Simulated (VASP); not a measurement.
# YN: molecular dynamics, part 2 of 3

What do the atoms of YN do when heated? The start is a cell from a database of measured crystal structures.

VASP 6.6.1; PBE; plane waves and PAW (Y_sv, N).

So far. Step 2 (Relax the host): The run ended after 3 ionic steps, 0.004 eV below its first step, once forces and stress met EDIFFG = -0.02.

## Step 3: Molecular dynamics

System of this step: YN. It takes space group Fm-3m (No. 225, cubic). Conventional cell: a = 4.905 Å, b = 4.905 Å, c = 4.905 Å, α = 90.00°, β = 90.00°, γ = 90.00°. Y has 6 N at 2.45 Å nearest. Nearest to N lie 6 Y at 2.45 Å. Farther neighbours and most contacts between anions are not listed.

Few k-points, a looser threshold and, at fixed cell, a modest cutoff make many steps affordable, at some cost in the accuracy of forces and more in that of pressure. The electronic smearing is set to the highest ionic temperature of the stage, and to no less than 300 K.

File INCAR:

```
SYSTEM = YN
PREC = Normal
ENCUT = 340
EDIFF = 1E-04
NELM = 120
ISMEAR = -1
SIGMA = 0.1551
LREAL = Auto
ALGO = VeryFast
GGA = PE
NBANDS = 120
LWAVE = .FALSE.
LCHARG = .FALSE.
NCORE = 4
IBRION = 0
NSW = 250
POTIM = 1
TEBEG = 1800
TEEND = 1800
ISYM = 0
ISIF = 2
NELMIN = 4
MAXMIX = 40
NBLOCK = 1
RANDOM_SEED = 532401 0 0
NWRITE = 1
MDALGO = 1
ANDERSEN_PROB = 0
```

File POSCAR:

```
YN
1.0
    0.0000000000      4.9049660814      4.9049660814
    4.9049660814      0.0000000000      4.9049660814
    7.3574491221      7.3574491221      0.0000000000
Y N
12 12
Direct
    0.0000000000      0.0000000000      0.0000000000
    0.0000000000      0.0000000000      0.3333333333
    0.0000000000      0.0000000000      0.6666666667
    0.0000000000      0.5000000000      0.0000000000
    0.0000000000      0.5000000000      0.3333333333
    0.0000000000      0.5000000000      0.6666666667
    0.5000000000      0.0000000000      0.0000000000
    0.5000000000      0.0000000000      0.3333333333
    0.5000000000      0.0000000000      0.6666666667
    0.5000000000      0.5000000000      0.0000000000
    0.5000000000      0.5000000000      0.3333333333
    0.5000000000      0.5000000000      0.6666666667
    0.2500000000      0.2500000000      0.1666666667
    0.2500000000      0.2500000000      0.5000000000
    0.2500000000      0.2500000000      0.8333333333
    0.2500000000      0.7500000000      0.1666666667
    0.2500000000      0.7500000000      0.5000000000
    0.2500000000      0.7500000000      0.8333333333
    0.7500000000      0.2500000000      0.1666666667
    0.7500000000      0.2500000000      0.5000000000
    0.7500000000      0.2500000000      0.8333333333
    0.7500000000      0.7500000000      0.1666666667
    0.7500000000      0.7500000000      0.5000000000
    0.7500000000      0.7500000000      0.8333333333
```

File KPOINTS:

```
Automatic mesh
0
Gamma
1 1 1
0 0 0
```

PAW data sets: Y_sv and N (PBE family, release 64).

On the command line:

```bash
$ mpirun -np 4 vasp_gam
```

What it wrote:

```text
[banner, memory and clock lines left out]
running    4 mpi-ranks, on    1 nodes
 distrk:  each k-point on    4 cores,    1 groups
 distr:  one band on    4 cores,    1 groups

 POSCAR found type information on POSCAR Y N
 POSCAR found :  2 types and      24 ions
 LDA part: xc-table for (Slater+PW92), standard interpolation
 POSCAR, INCAR and KPOINTS ok, starting setup
 FFT: planning ... GRIDC
 FFT: planning ... GRID_SOFT
 FFT: planning ... GRID
 WAVECAR not read
 prediction of wavefunctions initialized - no I/O
 entering main loop
       N       E                     dE             d eps       ncg     rms          rms(c)
RMM:   1     0.222407760495E+04    0.22241E+04   -0.74650E+04   120   0.103E+03
RMM:   2     0.507879226334E+03   -0.17162E+04   -0.23625E+04   120   0.299E+02
RMM:   3     0.334743908740E+02   -0.47440E+03   -0.88393E+03   120   0.178E+02
RMM:   4    -0.270112532341E+02   -0.60486E+02   -0.23311E+03   120   0.113E+02
RMM:   5    -0.133739967883E+03   -0.10673E+03   -0.97344E+02   120   0.540E+01
RMM:   6    -0.199460322502E+03   -0.65720E+02   -0.51338E+02   120   0.448E+01
RMM:   7    -0.227984973630E+03   -0.28525E+02   -0.26438E+02   120   0.262E+01
RMM:   8    -0.247624873159E+03   -0.19640E+02   -0.14007E+02   120   0.219E+01
RMM:   9    -0.258725202433E+03   -0.11100E+02   -0.10907E+02   417   0.130E+01
RMM:  10    -0.260208710397E+03   -0.14835E+01   -0.13133E+01   421   0.455E+00
RMM:  11    -0.260477088146E+03   -0.26838E+00   -0.22874E+00   418   0.214E+00
RMM:  12    -0.260542103288E+03   -0.65015E-01   -0.58171E-01   414   0.104E+00    0.104E+02
RMM:  13    -0.217402779202E+03    0.43139E+02   -0.28225E+02   413   0.256E+01    0.122E+02
RMM:  14    -0.216271313102E+03    0.11315E+01   -0.11110E+01   383   0.613E+00    0.104E+02
RMM:  15    -0.215151452991E+03    0.11199E+01   -0.11704E+01   360   0.627E+00    0.717E+00
RMM:  16    -0.214838561007E+03    0.31289E+00   -0.20467E+00   351   0.238E+00    0.412E+00
RMM:  17    -0.214870182559E+03   -0.31622E-01   -0.49527E-01   345   0.107E+00    0.250E+00
RMM:  18    -0.214881988356E+03   -0.11806E-01   -0.19785E-01   377   0.614E-01    0.139E+00
RMM:  19    -0.214889553029E+03   -0.75647E-02   -0.68113E-02   369   0.408E-01    0.799E-01
RMM:  20    -0.214890484276E+03   -0.93125E-03   -0.30143E-02   351   0.321E-01    0.323E-01
RMM:  21    -0.214891367776E+03   -0.88350E-03   -0.13211E-02   366   0.172E-01    0.181E-01
RMM:  22    -0.214891704587E+03   -0.33681E-03   -0.41079E-03   296   0.868E-02    0.134E-01
RMM:  23    -0.214891804365E+03   -0.99778E-04   -0.15315E-03   257   0.523E-02    0.115E-01
RMM:  24    -0.214891789066E+03    0.15298E-04   -0.47573E-04   219   0.475E-02
      1 T=  1800. E= -.20954038E+03 F= -.21489179E+03 E0= -.21452686E+03  EK= 0.53514E+01 SP= 0.00E+00 SK= 0.00E+00
 bond charge predicted
       N       E                     dE             d eps       ncg     rms          rms(c)
RMM:   1    -0.214834358729E+03    0.57446E-01   -0.12854E+01   240   0.904E+00    0.104E+00
RMM:   2    -0.214869432933E+03   -0.35074E-01   -0.44636E-01   285   0.204E+00    0.119E+00
RMM:   3    -0.214879326665E+03   -0.98937E-02   -0.12018E-01   404   0.675E-01    0.161E+00
RMM:   4    -0.214882521945E+03   -0.31953E-02   -0.23671E-02   396   0.282E-01    0.169E+00
RMM:   5    -0.214886452400E+03   -0.39305E-02   -0.84406E-03   394   0.180E-01    0.215E+00
RMM:   6    -0.214890452327E+03   -0.39999E-02   -0.16506E-01   377   0.879E-01    0.260E+00
RMM:   7    -0.214886081902E+03    0.43704E-02   -0.64974E-03   310   0.229E-01    0.211E+00
RMM:   8    -0.214878486166E+03    0.75957E-02   -0.13645E-02   276   0.289E-01    0.723E-01
RMM:   9    -0.214878353317E+03    0.13285E-03   -0.15919E-02   289   0.279E-01    0.487E-01
RMM:  10    -0.214877902523E+03    0.45079E-03   -0.21468E-03   277   0.124E-01    0.610E-02
RMM:  11    -0.214877981551E+03   -0.79028E-04   -0.82292E-04   299   0.615E-02
      2 T=  1795. E= -.20954113E+03 F= -.21487798E+03 E0= -.21451327E+03  EK= 0.53368E+01 SP= 0.00E+00 SK= 0.00E+00
[... from here on, the cycles between the ionic steps are left out ...]
      5 T=  1730. E= -.20954218E+03 F= -.21468453E+03 E0= -.21432477E+03  EK= 0.51423E+01 SP= 0.00E+00 SK= 0.00E+00
      9 T=  1548. E= -.20953986E+03 F= -.21414295E+03 E0= -.21380174E+03  EK= 0.46031E+01 SP= 0.00E+00 SK= 0.00E+00
     13 T=  1314. E= -.20953862E+03 F= -.21344617E+03 E0= -.21313807E+03  EK= 0.39075E+01 SP= 0.00E+00 SK= 0.00E+00
     17 T=  1098. E= -.20953766E+03 F= -.21280268E+03 E0= -.21254352E+03  EK= 0.32650E+01 SP= 0.00E+00 SK= 0.00E+00
     21 T=   950. E= -.20953740E+03 F= -.21236312E+03 E0= -.21215820E+03  EK= 0.28257E+01 SP= 0.00E+00 SK= 0.00E+00
     25 T=   874. E= -.20953852E+03 F= -.21213573E+03 E0= -.21198353E+03  EK= 0.25972E+01 SP= 0.00E+00 SK= 0.00E+00
     29 T=   830. E= -.20953816E+03 F= -.21200434E+03 E0= -.21189780E+03  EK= 0.24662E+01 SP= 0.00E+00 SK= 0.00E+00
     33 T=   777. E= -.20953923E+03 F= -.21184796E+03 E0= -.21177425E+03  EK= 0.23087E+01 SP= 0.00E+00 SK= 0.00E+00
     37 T=   707. E= -.20953880E+03 F= -.21164119E+03 E0= -.21159102E+03  EK= 0.21024E+01 SP= 0.00E+00 SK= 0.00E+00
     41 T=   646. E= -.20953882E+03 F= -.21145856E+03 E0= -.21142399E+03  EK= 0.19197E+01 SP= 0.00E+00 SK= 0.00E+00
     45 T=   629. E= -.20953960E+03 F= -.21140831E+03 E0= -.21138453E+03  EK= 0.18687E+01 SP= 0.00E+00 SK= 0.00E+00
     49 T=   677. E= -.20954129E+03 F= -.21155273E+03 E0= -.21153225E+03  EK= 0.20114E+01 SP= 0.00E+00 SK= 0.00E+00
     53 T=   778. E= -.20954030E+03 F= -.21185343E+03 E0= -.21184219E+03  EK= 0.23131E+01 SP= 0.00E+00 SK= 0.00E+00
     57 T=   898. E= -.20954112E+03 F= -.21221076E+03 E0= -.21220229E+03  EK= 0.26696E+01 SP= 0.00E+00 SK= 0.00E+00
     61 T=  1004. E= -.20954136E+03 F= -.21252686E+03 E0= -.21251984E+03  EK= 0.29855E+01 SP= 0.00E+00 SK= 0.00E+00
     65 T=  1085. E= -.20954094E+03 F= -.21276533E+03 E0= -.21275896E+03  EK= 0.32244E+01 SP= 0.00E+00 SK= 0.00E+00
     69 T=  1156. E= -.20954065E+03 F= -.21297834E+03 E0= -.21297257E+03  EK= 0.34377E+01 SP= 0.00E+00 SK= 0.00E+00
[...]
WARNING in EDDRMM: call to ZHEGV failed, returncode =   6  3     76
     73 T=  1254. E= -.20954010E+03 F= -.21326757E+03 E0= -.21326189E+03  EK= 0.37275E+01 SP= 0.00E+00 SK= 0.00E+00
     77 T=  1383. E= -.20954087E+03 F= -.21365343E+03 E0= -.21364726E+03  EK= 0.41126E+01 SP= 0.00E+00 SK= 0.00E+00
     81 T=  1510. E= -.20954143E+03 F= -.21402968E+03 E0= -.21402260E+03  EK= 0.44883E+01 SP= 0.00E+00 SK= 0.00E+00
     85 T=  1589. E= -.20954183E+03 F= -.21426716E+03 E0= -.21425833E+03  EK= 0.47253E+01 SP= 0.00E+00 SK= 0.00E+00
     89 T=  1595. E= -.20954240E+03 F= -.21428470E+03 E0= -.21427327E+03  EK= 0.47423E+01 SP= 0.00E+00 SK= 0.00E+00
     93 T=  1518. E= -.20954296E+03 F= -.21405457E+03 E0= -.21403978E+03  EK= 0.45116E+01 SP= 0.00E+00 SK= 0.00E+00
     97 T=  1376. E= -.20954258E+03 F= -.21363381E+03 E0= -.21361542E+03  EK= 0.40912E+01 SP= 0.00E+00 SK= 0.00E+00
[...]
WARNING in EDDRMM: call to ZHEGV failed, returncode =   6  3     52
    101 T=  1236. E= -.20954249E+03 F= -.21321625E+03 E0= -.21319488E+03  EK= 0.36738E+01 SP= 0.00E+00 SK= 0.00E+00
    105 T=  1180. E= -.20954213E+03 F= -.21304933E+03 E0= -.21302644E+03  EK= 0.35072E+01 SP= 0.00E+00 SK= 0.00E+00
    109 T=  1234. E= -.20954322E+03 F= -.21321168E+03 E0= -.21318935E+03  EK= 0.36685E+01 SP= 0.00E+00 SK= 0.00E+00
    113 T=  1338. E= -.20954433E+03 F= -.21352215E+03 E0= -.21350146E+03  EK= 0.39778E+01 SP= 0.00E+00 SK= 0.00E+00
    117 T=  1401. E= -.20954420E+03 F= -.21371045E+03 E0= -.21369124E+03  EK= 0.41663E+01 SP= 0.00E+00 SK= 0.00E+00
    121 T=  1381. E= -.20954433E+03 F= -.21365081E+03 E0= -.21363189E+03  EK= 0.41065E+01 SP= 0.00E+00 SK= 0.00E+00
    125 T=  1307. E= -.20954408E+03 F= -.21343041E+03 E0= -.21341023E+03  EK= 0.38863E+01 SP= 0.00E+00 SK= 0.00E+00
    129 T=  1237. E= -.20954389E+03 F= -.21322170E+03 E0= -.21319894E+03  EK= 0.36778E+01 SP= 0.00E+00 SK= 0.00E+00
    133 T=  1200. E= -.20954439E+03 F= -.21311151E+03 E0= -.21308804E+03  EK= 0.35671E+01 SP= 0.00E+00 SK= 0.00E+00
[...]
WARNING in EDDRMM: call to ZHEGV failed, returncode =   6  3     88
    137 T=  1183. E= -.20954507E+03 F= -.21306177E+03 E0= -.21303909E+03  EK= 0.35167E+01 SP= 0.00E+00 SK= 0.00E+00
    141 T=  1163. E= -.20954672E+03 F= -.21300376E+03 E0= -.21298274E+03  EK= 0.34570E+01 SP= 0.00E+00 SK= 0.00E+00
    145 T=  1135. E= -.20954669E+03 F= -.21291973E+03 E0= -.21290200E+03  EK= 0.33730E+01 SP= 0.00E+00 SK= 0.00E+00
    149 T=  1107. E= -.20954716E+03 F= -.21283699E+03 E0= -.21282089E+03  EK= 0.32898E+01 SP= 0.00E+00 SK= 0.00E+00
    153 T=  1083. E= -.20954698E+03 F= -.21276705E+03 E0= -.21275094E+03  EK= 0.32201E+01 SP= 0.00E+00 SK= 0.00E+00
    157 T=  1059. E= -.20954762E+03 F= -.21269691E+03 E0= -.21268023E+03  EK= 0.31493E+01 SP= 0.00E+00 SK= 0.00E+00
    161 T=  1052. E= -.20954718E+03 F= -.21267353E+03 E0= -.21265606E+03  EK= 0.31264E+01 SP= 0.00E+00 SK= 0.00E+00
    165 T=  1095. E= -.20954706E+03 F= -.21280225E+03 E0= -.21278371E+03  EK= 0.32552E+01 SP= 0.00E+00 SK= 0.00E+00
    169 T=  1189. E= -.20954800E+03 F= -.21308184E+03 E0= -.21306135E+03  EK= 0.35338E+01 SP= 0.00E+00 SK= 0.00E+00
    173 T=  1277. E= -.20954949E+03 F= -.21334510E+03 E0= -.21332138E+03  EK= 0.37956E+01 SP= 0.00E+00 SK= 0.00E+00
    177 T=  1299. E= -.20955010E+03 F= -.21341239E+03 E0= -.21338493E+03  EK= 0.38623E+01 SP= 0.00E+00 SK= 0.00E+00
    181 T=  1246. E= -.20954972E+03 F= -.21325308E+03 E0= -.21322209E+03  EK= 0.37034E+01 SP= 0.00E+00 SK= 0.00E+00
    185 T=  1166. E= -.20954902E+03 F= -.21301505E+03 E0= -.21298235E+03  EK= 0.34660E+01 SP= 0.00E+00 SK= 0.00E+00
[...]
WARNING in EDDRMM: call to ZHEGV failed, returncode =   6  3     97
    189 T=  1133. E= -.20954809E+03 F= -.21291642E+03 E0= -.21288388E+03  EK= 0.33683E+01 SP= 0.00E+00 SK= 0.00E+00
    193 T=  1182. E= -.20954857E+03 F= -.21306249E+03 E0= -.21303268E+03  EK= 0.35139E+01 SP= 0.00E+00 SK= 0.00E+00
    197 T=  1285. E= -.20955003E+03 F= -.21336888E+03 E0= -.21334401E+03  EK= 0.38189E+01 SP= 0.00E+00 SK= 0.00E+00
    201 T=  1387. E= -.20955049E+03 F= -.21367530E+03 E0= -.21365621E+03  EK= 0.41248E+01 SP= 0.00E+00 SK= 0.00E+00
    205 T=  1455. E= -.20955055E+03 F= -.21387725E+03 E0= -.21386299E+03  EK= 0.43267E+01 SP= 0.00E+00 SK= 0.00E+00
    209 T=  1473. E= -.20955121E+03 F= -.21392904E+03 E0= -.21391772E+03  EK= 0.43778E+01 SP= 0.00E+00 SK= 0.00E+00
    213 T=  1430. E= -.20955058E+03 F= -.21380329E+03 E0= -.21379342E+03  EK= 0.42527E+01 SP= 0.00E+00 SK= 0.00E+00
    217 T=  1328. E= -.20955028E+03 F= -.21349708E+03 E0= -.21348717E+03  EK= 0.39468E+01 SP= 0.00E+00 SK= 0.00E+00
    221 T=  1189. E= -.20954990E+03 F= -.21308597E+03 E0= -.21307536E+03  EK= 0.35361E+01 SP= 0.00E+00 SK= 0.00E+00
    225 T=  1068. E= -.20954948E+03 F= -.21272538E+03 E0= -.21271385E+03  EK= 0.31759E+01 SP= 0.00E+00 SK= 0.00E+00
    229 T=  1015. E= -.20954938E+03 F= -.21256574E+03 E0= -.21255391E+03  EK= 0.30164E+01 SP= 0.00E+00 SK= 0.00E+00
    233 T=  1045. E= -.20955063E+03 F= -.21265877E+03 E0= -.21264737E+03  EK= 0.31081E+01 SP= 0.00E+00 SK= 0.00E+00
[...]
WARNING in EDDRMM: call to ZHEGV failed, returncode =   6  3     91
    237 T=  1129. E= -.20955239E+03 F= -.21290787E+03 E0= -.21289753E+03  EK= 0.33555E+01 SP= 0.00E+00 SK= 0.00E+00
    241 T=  1191. E= -.20955375E+03 F= -.21309497E+03 E0= -.21308643E+03  EK= 0.35412E+01 SP= 0.00E+00 SK= 0.00E+00
    245 T=  1167. E= -.20955421E+03 F= -.21302430E+03 E0= -.21301758E+03  EK= 0.34701E+01 SP= 0.00E+00 SK= 0.00E+00
    249 T=  1072. E= -.20955298E+03 F= -.21274007E+03 E0= -.21273417E+03  EK= 0.31871E+01 SP= 0.00E+00 SK= 0.00E+00
Information: wavefunction orthogonal band  102  0.8836
Information: wavefunction orthogonal band  110  0.8677
Information: wavefunction orthogonal band  117  0.8596
Information: wavefunction orthogonal band  118  0.8828
 bond charge predicted
 prediction of wavefunctions
       N       E                     dE             d eps       ncg     rms          rms(c)
RMM:   1    -0.212666787123E+03    0.73242E-01   -0.18271E-01   308   0.755E-01    0.122E-01
RMM:   2    -0.212668910152E+03   -0.21230E-02   -0.20239E-02   317   0.320E-01    0.108E-01
RMM:   3    -0.212669299340E+03   -0.38919E-03   -0.41284E-03   372   0.132E-01    0.585E-02
RMM:   4    -0.212669431258E+03   -0.13192E-03   -0.12854E-03   326   0.602E-02    0.533E-02
RMM:   5    -0.212669460732E+03   -0.29474E-04   -0.35443E-04   214   0.349E-02
    250 T=  1048. E= -.20955270E+03 F= -.21266946E+03 E0= -.21266364E+03  EK= 0.31168E+01 SP= 0.00E+00 SK= 0.00E+00
Information: wavefunction orthogonal band  105  0.8442
Information: wavefunction orthogonal band  110  0.8915
Information: wavefunction orthogonal band  120  0.8895
 bond charge predicted
 prediction of wavefunctions
 wavefunctions rotated
```

Elapsed: 22 min, on 4 MPI ranks of AMD EPYC 7R43, shared host; peak memory 0.43 GiB; 88 min of CPU time.

From OUTCAR (step 3):

```text
 Found      1 irreducible k-points:

   k-points           NKPTS =      1   k-points in BZ     NKDIM =      1   number of bands    NBANDS=    120

   dimension x,y,z NGX =    32 NGY =   32 NGZ =   48
   dimension x,y,z NGXF=    64 NGYF=   64 NGZF=   96

   ENCUT  =  340.0 eV  24.99 Ry    5.00 a.u.  10.43 10.43 15.64*2*pi/ulx,y,z

   NELECT =     192.0000    total number of electrons

 E-fermi :   4.8006

 k-point     1 :       0.0000    0.0000    0.0000
  band No.  band energies     occupation
    ...
     92       3.2499      1.99991
     93       3.5320      1.99944
     94       3.6049      1.99910
     95       3.6679      1.99865
     96       3.7101      1.99823
     97       5.7355      0.00481
     98       6.7845      0.00001
     99       6.9586      0.00000
    100       7.4125      0.00000
    101       7.6233      0.00000
    ...

  Total        6.4343546     -5.7460288     -8.2725363      0.5070287     -0.5465348     -0.5797762
  in kB       29.1196598    -26.0045353    -37.4386331      2.2946364     -2.4734272     -2.6238662
  external PRESSURE =     -11.4411695 kB  Pullay stress =       0.0000000 kB

  energy-cutoff  :      340.00
  volume of cell :      354.02
      direct lattice vectors                 reciprocal lattice vectors
     0.000000000  4.904966081  4.904966081    -0.101937504  0.101937504  0.101937504
     4.904966081  0.000000000  4.904966081     0.101937504 -0.101937504  0.101937504
     7.357449122  7.357449122  0.000000000     0.067958336  0.067958336 -0.067958336

 POSITION                                       TOTAL-FORCE (eV/Angst)
 -----------------------------------------------------------------------------------
      4.93108      4.81558      9.69070         0.679935      1.469281      0.838536
      7.45182      2.58878      4.94061        -0.804635     -0.002052      0.157251
      5.03618      5.14457      0.19864        -2.269555     -2.614309     -1.239719
      9.80537      7.37035      2.55888         0.135890     -0.590469     -2.670179
      5.10508      7.39717      7.05582        -1.222456     -0.448877      3.293547
      7.30870      9.64063      7.43081         0.710706      3.029294     -0.006276
      7.36607      9.73528      2.39231        -0.430785      0.457518     -0.858566
      7.34688      4.97575      7.31970        -1.260664     -0.994940     -0.789018
      9.76912      7.50627      7.48104         1.204718     -1.210828     -0.007904
      2.42083      2.39849      4.76324         1.178943      1.422141      0.418593
      4.73043      4.84157      4.91201         1.568905      0.018547     -0.625729
      7.60451      7.41687      4.75836        -6.626856     -0.764705      1.298120
      2.21741      2.27900      2.45378         0.648631     -0.344372      0.535810
      4.52657      4.74439      2.57163         2.226675     -0.593002     -0.405661
      7.19059      7.25076      2.68985        -0.075855     -0.262371     -1.346486
      4.71054      2.48672      5.01137        -0.331179     -1.631345      0.294089
      7.07039      4.91812      4.95526         0.270826     -1.268688      0.608816
      9.54724      7.24346      5.03859         4.484564      1.272277      0.352837
      2.18630      4.63842      5.08878         0.506493      0.210652      0.142701
      4.89577      7.16742      5.01746        -1.688066      0.465913     -1.095934
      7.13909      9.82515      5.07027         1.517730     -0.787201      0.155959
      4.73762      4.63091      7.46222        -0.423747      0.908595      0.252237
      7.38053      7.13713      7.50104        -0.965901      1.661444      0.608788
      9.45392      9.62215      7.66583         0.976800      0.587657      0.093332
 -----------------------------------------------------------------------------------
    total drift:                                0.011119     -0.009841      0.005143

  FREE ENERGIE OF THE ION-ELECTRON SYSTEM (eV)
  ---------------------------------------------------
  free  energy   TOTEN  =      -212.6694607317 eV

  energy  without entropy=     -212.6578139770  energy(sigma->0) =     -212.66363735

[... 3 further parts left out ...]
```

Rows from the run:

```csv
time (fs),T (K),potential (meV/atom),conserved (meV/atom)
1.0,1800,0.0,0.00
18.0,1054,92.5,0.12
34.0,760,128.8,0.04
51.0,723,133.5,0.00
67.0,1119,84.3,-0.02
84.0,1576,27.7,-0.06
101.0,1236,69.8,-0.09
117.0,1401,49.2,-0.16
134.0,1195,74.8,-0.17
150.0,1101,86.4,-0.28
167.0,1138,81.7,-0.30
184.0,1184,75.9,-0.37
200.0,1364,53.6,-0.42
217.0,1328,58.1,-0.41
233.0,1045,93.0,-0.43
250.0,1048,92.6,-0.51
```

Mean square displacement at the end: Y 0.045 Å², N 0.11 Å².

Positions (Å) and forces (eV/Å) at 250.0 fs:

```xyz
24
Lattice="0.000 4.905 4.905 4.905 0.000 4.905 7.357 7.357 0.000" Properties=species:S:1:pos:R:3:forces:R:3 pbc="T T T"
Y     4.931    4.816    9.691    0.680    1.469    0.839
Y     7.452    2.589    4.941   -0.805   -0.002    0.157
Y     5.036    5.145    0.199   -2.270   -2.614   -1.240
Y     9.805    7.370    2.559    0.136   -0.590   -2.670
Y     5.105    7.397    7.056   -1.222   -0.449    3.294
Y     7.309    9.641    7.431    0.711    3.029   -0.006
Y     7.366    9.735    2.392   -0.431    0.458   -0.859
Y     7.347    4.976    7.320   -1.261   -0.995   -0.789
Y     9.769    7.506    7.481    1.205   -1.211   -0.008
Y     2.421    2.398    4.763    1.179    1.422    0.419
Y     4.730    4.842    4.912    1.569    0.019   -0.626
Y     7.605    7.417    4.758   -6.627   -0.765    1.298
N     2.217    2.279    2.454    0.649   -0.344    0.536
N     4.527    4.744    2.572    2.227   -0.593   -0.406
N     7.191    7.251    2.690   -0.076   -0.262   -1.346
N     4.711    2.487    5.011   -0.331   -1.631    0.294
N     7.070    4.918    4.955    0.271   -1.269    0.609
N     9.547    7.243    5.039    4.485    1.272    0.353
N     2.186    4.638    5.089    0.506    0.211    0.143
N     4.896    7.167    5.017   -1.688    0.466   -1.096
N     7.139    9.825    5.070    1.518   -0.787    0.156
N     4.738    4.631    7.462   -0.424    0.909    0.252
N     7.381    7.137    7.501   -0.966    1.661    0.609
N     9.454    9.622    7.666    0.977    0.588    0.093
```

This step gave:

```yaml
electronic_cycles: 1274
electrons: 192
mean_temperature_over_the_second_half: 1197 K
mean_potential_energy_over_the_second_half: -8.879 eV/atom
drift_of_conserved_energy: -2.657 meV/atom/ps
```

(Part 2 of 3 ends here.)

[Lines on the potential files, build, host, timing and source positions are cut from VASP's logs without a mark.]

[Logs are printed without paths, hosts, clocks, repeated set-up lines and the standing remarks that a program may print on its own settings, such as how far it seeks lower states.]

[Hosts, paths, dates, database ids (printed as entryN), source tags and the programs' standing remarks are cut or masked in the printed files.]

[Runs that stopped without an error message from VASP are left out.]
